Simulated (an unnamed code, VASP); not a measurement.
# BN: VASP beside the unnamed code, part 2 of 3

One calculation is typed for both programs; each brings its own data sets. How far apart do they land? The cell is taken from a series of runs on this material, whose earlier steps may have relaxed, scaled, displaced or heated it; both programs get it as it stands.

VASP 6.6.1 and the unnamed code.

So far: The starting structure; the unnamed code: zone-centre phonons, PBEsol with D3(BJ), pair 1.

## 3. VASP: zone-centre phonons, PBEsol with D3(BJ), pair 1

Level of this step: PBEsol with D3(BJ); plane waves and PAW (B, N) (VASP).

The same cell, functional and mesh now go to VASP, with its own data sets.

Lines of VASP's logs that name or quote its potential files are left out.

File INCAR:

```
SYSTEM = BN
PREC = Accurate
ENCUT = 600
EDIFF = 1E-08
NELM = 120
ISMEAR = 0
SIGMA = 0.01
LREAL = .FALSE.
ALGO = Normal
GGA = PS
IVDW = 12
NBANDS = 14
LORBIT = 11
LWAVE = .FALSE.
LCHARG = .FALSE.
ISIF = 2
IBRION = 6
NFREE = 2
POTIM = 0.015
NSW = 1
LASPH = .TRUE.
GGA_COMPAT = .FALSE.
EFERMI = MIDGAP
KPAR = 2
```

File POSCAR:

```
BN
1.0
    2.4983759131      0.0000000000      0.0000000000
   -1.2491879565      2.1636570089      0.0000000000
    0.0000000000      0.0000000000      6.2920236745
B N
2 2
Direct
    0.3333333334      0.6666666668      0.2500000000
    0.6666666668      0.3333333334      0.7500000000
    0.3333333334      0.6666666668      0.7500000000
    0.6666666668      0.3333333334      0.2500000000
```

File KPOINTS:

```
Automatic mesh
0
Gamma
12 12 4
0 0 0
```

PAW data sets: B and N (PBE family, release 64).

Launch:

```bash
$ mpirun -np 2 vasp_std
```

Numbers of over 12 decimals in the logs are rounded to 6 here.

The log of the run:

```text
[banner, memory and clock lines left out]
running    2 mpi-ranks, on    1 nodes
 distrk:  each k-point on    1 cores,    2 groups
 distr:  one band on    1 cores,    1 groups

 POSCAR found type information on POSCAR B N
 POSCAR found :  2 types and       4 ions
|                                                                             |
|               ----> ADVICE to this user running VASP <----                  |
|                                                                             |
|     You enforced a specific xc type in the INCAR file but a different       |
|     [... a line on the potential file left out ...]
|     I HOPE YOU KNOW WHAT YOU ARE DOING!                                     |
|                                                                             |

 LDA part: xc-table for (Slater+PW92), standard interpolation
 POSCAR, INCAR and KPOINTS ok, starting setup
 FFT: planning ... GRIDC
 FFT: planning ... GRID_SOFT
 FFT: planning ... GRID
 WAVECAR not read
 entering main loop
       N       E                     dE             d eps       ncg     rms          rms(c)
DAV:   1     0.593593355492E+02    0.59359E+02   -0.88310E+03  1604   0.119E+03
DAV:   2    -0.358204076527E+02   -0.95180E+02   -0.86403E+02  2208   0.269E+02
DAV:   3    -0.399209712320E+02   -0.41006E+01   -0.40761E+01  2106   0.560E+01
DAV:   4    -0.399516258916E+02   -0.30655E-01   -0.30641E-01  1806   0.504E+00
DAV:   5    -0.399519525766E+02   -0.32669E-03   -0.32667E-03  2108   0.513E-01    0.110E+01
DAV:   6    -0.369188565225E+02    0.30331E+01   -0.57512E+00  1950   0.201E+01    0.503E+00
DAV:   7    -0.366327092404E+02    0.28615E+00   -0.50780E-01  2004   0.598E+00    0.307E+00
DAV:   8    -0.365533267019E+02    0.79383E-01   -0.22886E-01  1872   0.346E+00    0.432E-01
DAV:   9    -0.365491960759E+02    0.41306E-02   -0.14260E-02  1818   0.103E+00    0.176E-01
DAV:  10    -0.365496152303E+02   -0.41915E-03   -0.81148E-04  1818   0.238E-01    0.286E-02
DAV:  11    -0.365496640826E+02   -0.48852E-04   -0.66646E-05  2028   0.736E-02    0.193E-02
DAV:  12    -0.365496662768E+02   -0.21942E-05   -0.15676E-05  1716   0.326E-02    0.243E-03
DAV:  13    -0.365496663166E+02   -0.39879E-07   -0.60207E-07  2136   0.618E-03    0.652E-04
DAV:  14    -0.365496663596E+02   -0.42980E-07   -0.55013E-08  1704   0.179E-03    0.152E-04
DAV:  15    -0.365496663585E+02    0.11214E-08   -0.19580E-09  1524   0.356E-04
   1 F= -.36977843E+02 E0= -.36977843E+02  d E =0.000000E+00
[... from here on, the cycles between the ionic steps are left out ...]
   2 F= -.36973074E+02 E0= -.36973074E+02  d E =0.000000E+00
   3 F= -.36973074E+02 E0= -.36973074E+02  d E =0.000000E+00
   4 F= -.36976392E+02 E0= -.36976392E+02  d E =0.000000E+00
   5 F= -.36976392E+02 E0= -.36976392E+02  d E =0.000000E+00
   6 F= -.36973062E+02 E0= -.36973062E+02  d E =0.000000E+00
   7 F= -.36973062E+02 E0= -.36973062E+02  d E =0.000000E+00
   8 F= -.36976346E+02 E0= -.36976346E+02  d E =0.000000E+00
 Finite differences progress:
  Degree of freedom:   4/  4
  Displacement:        1/  2
  Total:               7/  8
 bond charge predicted
       N       E                     dE             d eps       ncg     rms          rms(c)
DAV:   1    -0.365504144032E+02   -0.22450E-02   -0.33097E+00  1932   0.141E+01    0.260E-01
DAV:   2    -0.365488564565E+02    0.15579E-02   -0.16729E-02  2448   0.139E+00    0.157E-01
DAV:   3    -0.365481349628E+02    0.72149E-03   -0.18434E-03  2424   0.437E-01    0.392E-02
DAV:   4    -0.365481681861E+02   -0.33223E-04   -0.38087E-04  2082   0.148E-01    0.107E-02
DAV:   5    -0.365481691147E+02   -0.92864E-06   -0.32159E-06  2574   0.163E-02    0.470E-03
DAV:   6    -0.365481693866E+02   -0.27189E-06   -0.66003E-07  2256   0.715E-03    0.783E-04
DAV:   7    -0.365481693981E+02   -0.11472E-07   -0.44426E-08  2250   0.189E-03    0.241E-04
DAV:   8    -0.365481693994E+02   -0.12653E-08   -0.22101E-09  1140   0.454E-04
   9 F= -.36976346E+02 E0= -.36976346E+02  d E =0.000000E+00
 Finite differences progress:
  Degree of freedom:   4/  4
  Displacement:        2/  2
  Total:               8/  8
```

OUTCAR, selected parts (step 3):

```text
ion  position               nearest neighbor table
   1  0.333  0.667  0.250-   4 1.44   4 1.44   4 1.44
   2  0.667  0.333  0.750-   3 1.44   3 1.44   3 1.44
   3  0.333  0.667  0.750-   2 1.44   2 1.44   2 1.44
   4  0.667  0.333  0.250-   1 1.44   1 1.44   1 1.44

  LATTYP: Found a hexagonal cell.
 ALAT       =     2.4983759131
 C/A-ratio  =     2.5184455396

 Subroutine GETGRP returns: Found 24 space group operations
 (whereof 12 operations were pure point group operations)

The static configuration has the point symmetry D_3d.
 The point group associated with its full space group is D_6h.

 Found     57 irreducible k-points:

   k-points           NKPTS =     57   k-points in BZ     NKDIM =     57   number of bands    NBANDS=     14

   dimension x,y,z NGX =    20 NGY =   20 NGZ =   50
   dimension x,y,z NGXF=    40 NGYF=   40 NGZF=  100

   ENCUT  =  600.0 eV  44.10 Ry    6.64 a.u.   4.99  4.99 12.57*2*pi/ulx,y,z

   NELECT =      16.0000    total number of electrons

 k-points in reciprocal lattice and weights: Automatic mesh
   0.00000000  0.00000000  0.00000000       0.002
   0.08333333  0.00000000  0.00000000       0.010
   0.16666667  0.00000000  0.00000000       0.010
   0.25000000  0.00000000  0.00000000       0.010
   0.33333333  0.00000000  0.00000000       0.010
   0.41666667  0.00000000  0.00000000       0.010
   0.50000000  0.00000000  0.00000000       0.005
   0.08333333  0.08333333  0.00000000       0.010
   0.16666667  0.08333333  0.00000000       0.021
[...]
0.33333333  0.25000000  0.50000000       0.021
   0.33333333  0.33333333  0.50000000       0.003

 Edisp (eV)   -0.42818

 average (electrostatic) potential at core
       1 -28.5358       2 -28.5363       3 -64.4145       4 -64.4145

 E-fermi :   4.7444

 k-point     1 :       0.0000    0.0000    0.0000
  band No.  band energies     occupation
    ...
      4      -1.1270      2.00000
      5       1.3638      2.00000
      6       1.3638      2.00000
      7       1.4273      2.00000
      8       1.4273      2.00000
      9       8.0937      0.00000
     10      13.5149      0.00000
     11      14.1951      0.00000
     12      14.1951      0.00000
     13      14.3876      0.00000
    ...

 k-point     2 :       0.0833    0.0000    0.0000
  band No.  band energies     occupation
    ...
      4      -0.9610      2.00000
      5       0.8003      2.00000
      6       0.8619      2.00000
      7       1.0973      2.00000
      8       1.1673      2.00000
      9       8.3430      0.00000
     10      13.3708      0.00000
     11      14.0406      0.00000
     12      14.3080      0.00000
     13      14.7967      0.00000
    ...

 k-point     3 :       0.1667    0.0000    0.0000
  band No.  band energies     occupation
    ...
      4      -0.6307      2.00000
      5      -0.5542      2.00000
      6      -0.4724      2.00000
      7       0.4515      2.00000
      8       0.5346      2.00000
      9       8.9881      0.00000
     10      12.8412      0.00000
     11      13.6337      0.00000
     12      13.7966      0.00000
     13      14.2435      0.00000
    ...

 Edisp (eV)   -0.42818

  Total       0.28005     0.28005     0.08491     0.00000     0.00000     0.00000
  in kB      13.19200    13.19200     3.99960     0.00000     0.00000     0.00000
  external pressure =       10.13 kB  Pullay stress =        0.00 kB

  energy-cutoff  :      600.00
  volume of cell :       34.01
      direct lattice vectors                 reciprocal lattice vectors
     2.498375913  0.000000000  0.000000000     0.400260023  0.231090232  0.000000000
    -1.249187956  2.163657009  0.000000000     0.000000000  0.462180464  0.000000000
     0.000000000  0.000000000  6.292023675     0.000000000  0.000000000  0.158931379

 POSITION                                       TOTAL-FORCE (eV/Angst)
 -----------------------------------------------------------------------------------
      0.00000      1.44244      1.57301        -0.000000     -0.000000      0.013666
      1.24919      0.72122      4.71902         0.000000      0.000000     -0.189340
      0.00000      1.44244      4.70402         0.000000     -0.000000      0.199669
      1.24919      0.72122      1.57301         0.000000      0.000000     -0.023995
 -----------------------------------------------------------------------------------
    total drift:                               -0.000000     -0.000000      0.000125

  FREE ENERGIE OF THE ION-ELECTRON SYSTEM (eV)
  ---------------------------------------------------
  free  energy   TOTEN  =       -36.9763457243 eV

  energy  without entropy=      -36.9763457243  energy(sigma->0) =      -36.97634572

 Eigenvectors and eigenvalues of the dynamical matrix
 ----------------------------------------------------

   1 f  =   41.209335 THz   258.925885 2PiTHz 1374.595440 cm-1   170.428037 meV
             X         Y         Z           dx          dy          dz
      0.000000  1.442438  1.573006    -0.487902   -0.208726    0.000000
      1.249188  0.721219  4.719018     0.487902    0.208726    0.000000
      0.000000  1.442438  4.719018    -0.429651   -0.183806   -0.000000
      1.249188  0.721219  1.573006     0.429651    0.183806    0.000000

   2 f  =   41.209335 THz   258.925885 2PiTHz 1374.595440 cm-1   170.428037 meV
             X         Y         Z           dx          dy          dz
      0.000000  1.442438  1.573006    -0.208726    0.487902   -0.000000
      1.249188  0.721219  4.719018     0.208726   -0.487902    0.000000
      0.000000  1.442438  4.719018    -0.183806    0.429651    0.000000
      1.249188  0.721219  1.573006     0.183806   -0.429651   -0.000000

   3 f  =   41.200322 THz   258.869256 2PiTHz 1374.294803 cm-1   170.390763 meV
             X         Y         Z           dx          dy          dz
      0.000000  1.442438  1.573006     0.488378    0.208930   -0.000000
      1.249188  0.721219  4.719018     0.488378    0.208930   -0.000000
      0.000000  1.442438  4.719018    -0.429110   -0.183575    0.000000
      1.249188  0.721219  1.573006    -0.429110   -0.183575   -0.000000

   4 f  =   41.200322 THz   258.869256 2PiTHz 1374.294803 cm-1   170.390763 meV
             X         Y         Z           dx          dy          dz
      0.000000  1.442438  1.573006     0.208930   -0.488378    0.000000
      1.249188  0.721219  4.719018     0.208930   -0.488378   -0.000000
      0.000000  1.442438  4.719018    -0.183575    0.429110   -0.000000
      1.249188  0.721219  1.573006    -0.183575    0.429110    0.000000

   5 f  =   23.659576 THz   148.657500 2PiTHz  789.198505 cm-1    97.848100 meV
             X         Y         Z           dx          dy          dz
      0.000000  1.442438  1.573006    -0.000000    0.000000    0.526215
      1.249188  0.721219  4.719018     0.000000   -0.000000   -0.526215
      0.000000  1.442438  4.719018     0.000000   -0.000000    0.472332
      1.249188  0.721219  1.573006    -0.000000    0.000000   -0.472332

   6 f  =   21.658401 THz   136.083749 2PiTHz  722.446506 cm-1    89.571911 meV
             X         Y         Z           dx          dy          dz
      0.000000  1.442438  1.573006    -0.000000   -0.000000   -0.531127
      1.249188  0.721219  4.719018     0.000000    0.000000   -0.531127
      0.000000  1.442438  4.719018     0.000000    0.000000    0.466803
      1.249188  0.721219  1.573006    -0.000000   -0.000000    0.466803

   7 f  =    4.357076 THz    27.376315 2PiTHz  145.336406 cm-1    18.019410 meV
             X         Y         Z           dx          dy          dz
      0.000000  1.442438  1.573006     0.000000   -0.000000   -0.472332
      1.249188  0.721219  4.719018    -0.000000    0.000000    0.472332
      0.000000  1.442438  4.719018    -0.000000    0.000000    0.526215
      1.249188  0.721219  1.573006     0.000000   -0.000000   -0.526215

   8 f  =    1.759234 THz    11.053594 2PiTHz   58.681735 cm-1     7.275605 meV
             X         Y         Z           dx          dy          dz
      0.000000  1.442438  1.573006    -0.429553   -0.184035   -0.000000
      1.249188  0.721219  4.719018     0.429553    0.184035   -0.000000
      0.000000  1.442438  4.719018     0.487791    0.208986   -0.000000
      1.249188  0.721219  1.573006    -0.487791   -0.208986   -0.000000

   9 f  =    1.759234 THz    11.053594 2PiTHz   58.681735 cm-1     7.275605 meV
             X         Y         Z           dx          dy          dz
      0.000000  1.442438  1.573006    -0.184035    0.429553    0.000000
      1.249188  0.721219  4.719018     0.184035   -0.429553    0.000000
      0.000000  1.442438  4.719018     0.208986   -0.487791    0.000000
      1.249188  0.721219  1.573006    -0.208986    0.487791    0.000000

  10 f/i=    0.001943 THz     0.012207 2PiTHz    0.064807 cm-1     0.008035 meV
             X         Y         Z           dx          dy          dz
      0.000000  1.442438  1.573006    -0.147645   -0.442759   -0.000000
      1.249188  0.721219  4.719018    -0.147645   -0.442759   -0.000000
      0.000000  1.442438  4.719018    -0.168037   -0.503913   -0.000000
      1.249188  0.721219  1.573006    -0.168037   -0.503913   -0.000000

  11 f/i=    0.001943 THz     0.012207 2PiTHz    0.064807 cm-1     0.008035 meV
             X         Y         Z           dx          dy          dz
      0.000000  1.442438  1.573006    -0.442759    0.147645   -0.000000
      1.249188  0.721219  4.719018    -0.442759    0.147645   -0.000000
      0.000000  1.442438  4.719018    -0.503913    0.168037   -0.000000
      1.249188  0.721219  1.573006    -0.503913    0.168037   -0.000000

  12 f/i=    0.002024 THz     0.012718 2PiTHz    0.067520 cm-1     0.008371 meV
             X         Y         Z           dx          dy          dz
      0.000000  1.442438  1.573006     0.000000    0.000000   -0.466803
      1.249188  0.721219  4.719018     0.000000    0.000000   -0.466803
      0.000000  1.442438  4.719018     0.000000    0.000000   -0.531127
      1.249188  0.721219  1.573006     0.000000    0.000000   -0.531127

 ELASTIC MODULI CONTR FROM IONIC RELAXATION (kBar)
 Direction    XX          YY          ZZ          XY          YZ          ZX
 --------------------------------------------------------------------------------
 XX        -441.4646    441.4646      0.0000     -0.0000     -0.0000     -0.0000
 YY         441.4646   -441.4646     -0.0000     -0.0000      0.0000      0.0000
 ZZ           0.0000     -0.0000     -0.0000      0.0000      0.0000      0.0000
 XY          -0.0000     -0.0000      0.0000   -441.4646     -0.0000     -0.0000
 YZ          -0.0000      0.0000      0.0000     -0.0000     -0.0000     -0.0000
 ZX          -0.0000      0.0000      0.0000     -0.0000     -0.0000     -0.0000
 --------------------------------------------------------------------------------

 total charge
# of ion       s       p       d       tot
------------------------------------------
    1        0.745   1.434   0.000   2.180
    2        0.745   1.434   0.000   2.180
    3        1.219   2.785   0.000   4.004
    4        1.219   2.785   0.000   4.004
--------------------------------------------------
tot          3.929   8.439   0.000  12.368

[... 3 further parts left out ...]
```

CONTCAR:

```
BN
   1.00000000000000
     2.4983759130999998    0.0000000000000000    0.0000000000000000
    -1.2491879564999999    2.1636570089000000    0.0000000000000000
     0.0000000000000000    0.0000000000000000    6.2920236745000002
  B               N
     2     2
Direct
     0.3333333333999988    0.6666666667999976    0.2500000000000000
     0.6666666667999976    0.3333333333999988    0.7500000000000000
     0.3333333333999988    0.6666666667999976    0.7476160293133050
     0.6666666667999976    0.3333333333999988    0.2500000000000000
```

Levels, forces or a CONTCAR printed for this step are those of its last displaced cell, not of the structure at rest.

## 4. Comparison

Known differences besides the potentials themselves: fixed occupations in the unnamed code, narrow Gaussian smearing in VASP; the cutoff is 420 eV in the unnamed code and 600 eV in VASP; the unnamed code makes its cores anew for this functional, VASP keeps those of its PBE data sets; the unnamed code takes the dispersion share of the force constants at frozen C6 weights, VASP differentiates the full forces; VASP uses finite displacements, the unnamed code perturbation theory. Total energies have different zeros and are not compared.

The two programs side by side:

| quantity | unnamed code | VASP | difference |
| --- | --- | --- | --- |
| optical mode 1 to 2 (cm⁻¹) | 59.5 | 58.7 | +1.39 % |
| optical mode 3 (cm⁻¹) | 145.4 | 145.3 | +0.03 % |
| optical mode 4 (cm⁻¹) | 722.5 | 722.4 | +0.00 % |
| optical mode 5 (cm⁻¹) | 788.9 | 789.2 | -0.04 % |
| optical mode 6 to 7 (cm⁻¹) | 1373.4 | 1374.3 | -0.07 % |
| optical mode 8 to 9 (cm⁻¹) | 1373.7 | 1374.6 | -0.06 % |

Modes are paired by rising frequency, not by their patterns, so a pair may set unlike modes beside each other; they are those without the splitting of longitudinal modes.

(Continued in part 3 of 3.)

[Lines on the potential files, build, host, timing and source positions are cut from VASP's logs without a mark.]

[Logs are printed without paths, hosts, clocks, repeated set-up lines and the standing remarks that a program may print on its own settings, such as how far it seeks lower states.]

[Hosts, paths, dates, database ids (printed as entryN), source tags and the programs' standing remarks are cut or masked in the printed files.]

[VASP runs that did not converge can be left out without a line of their own.]
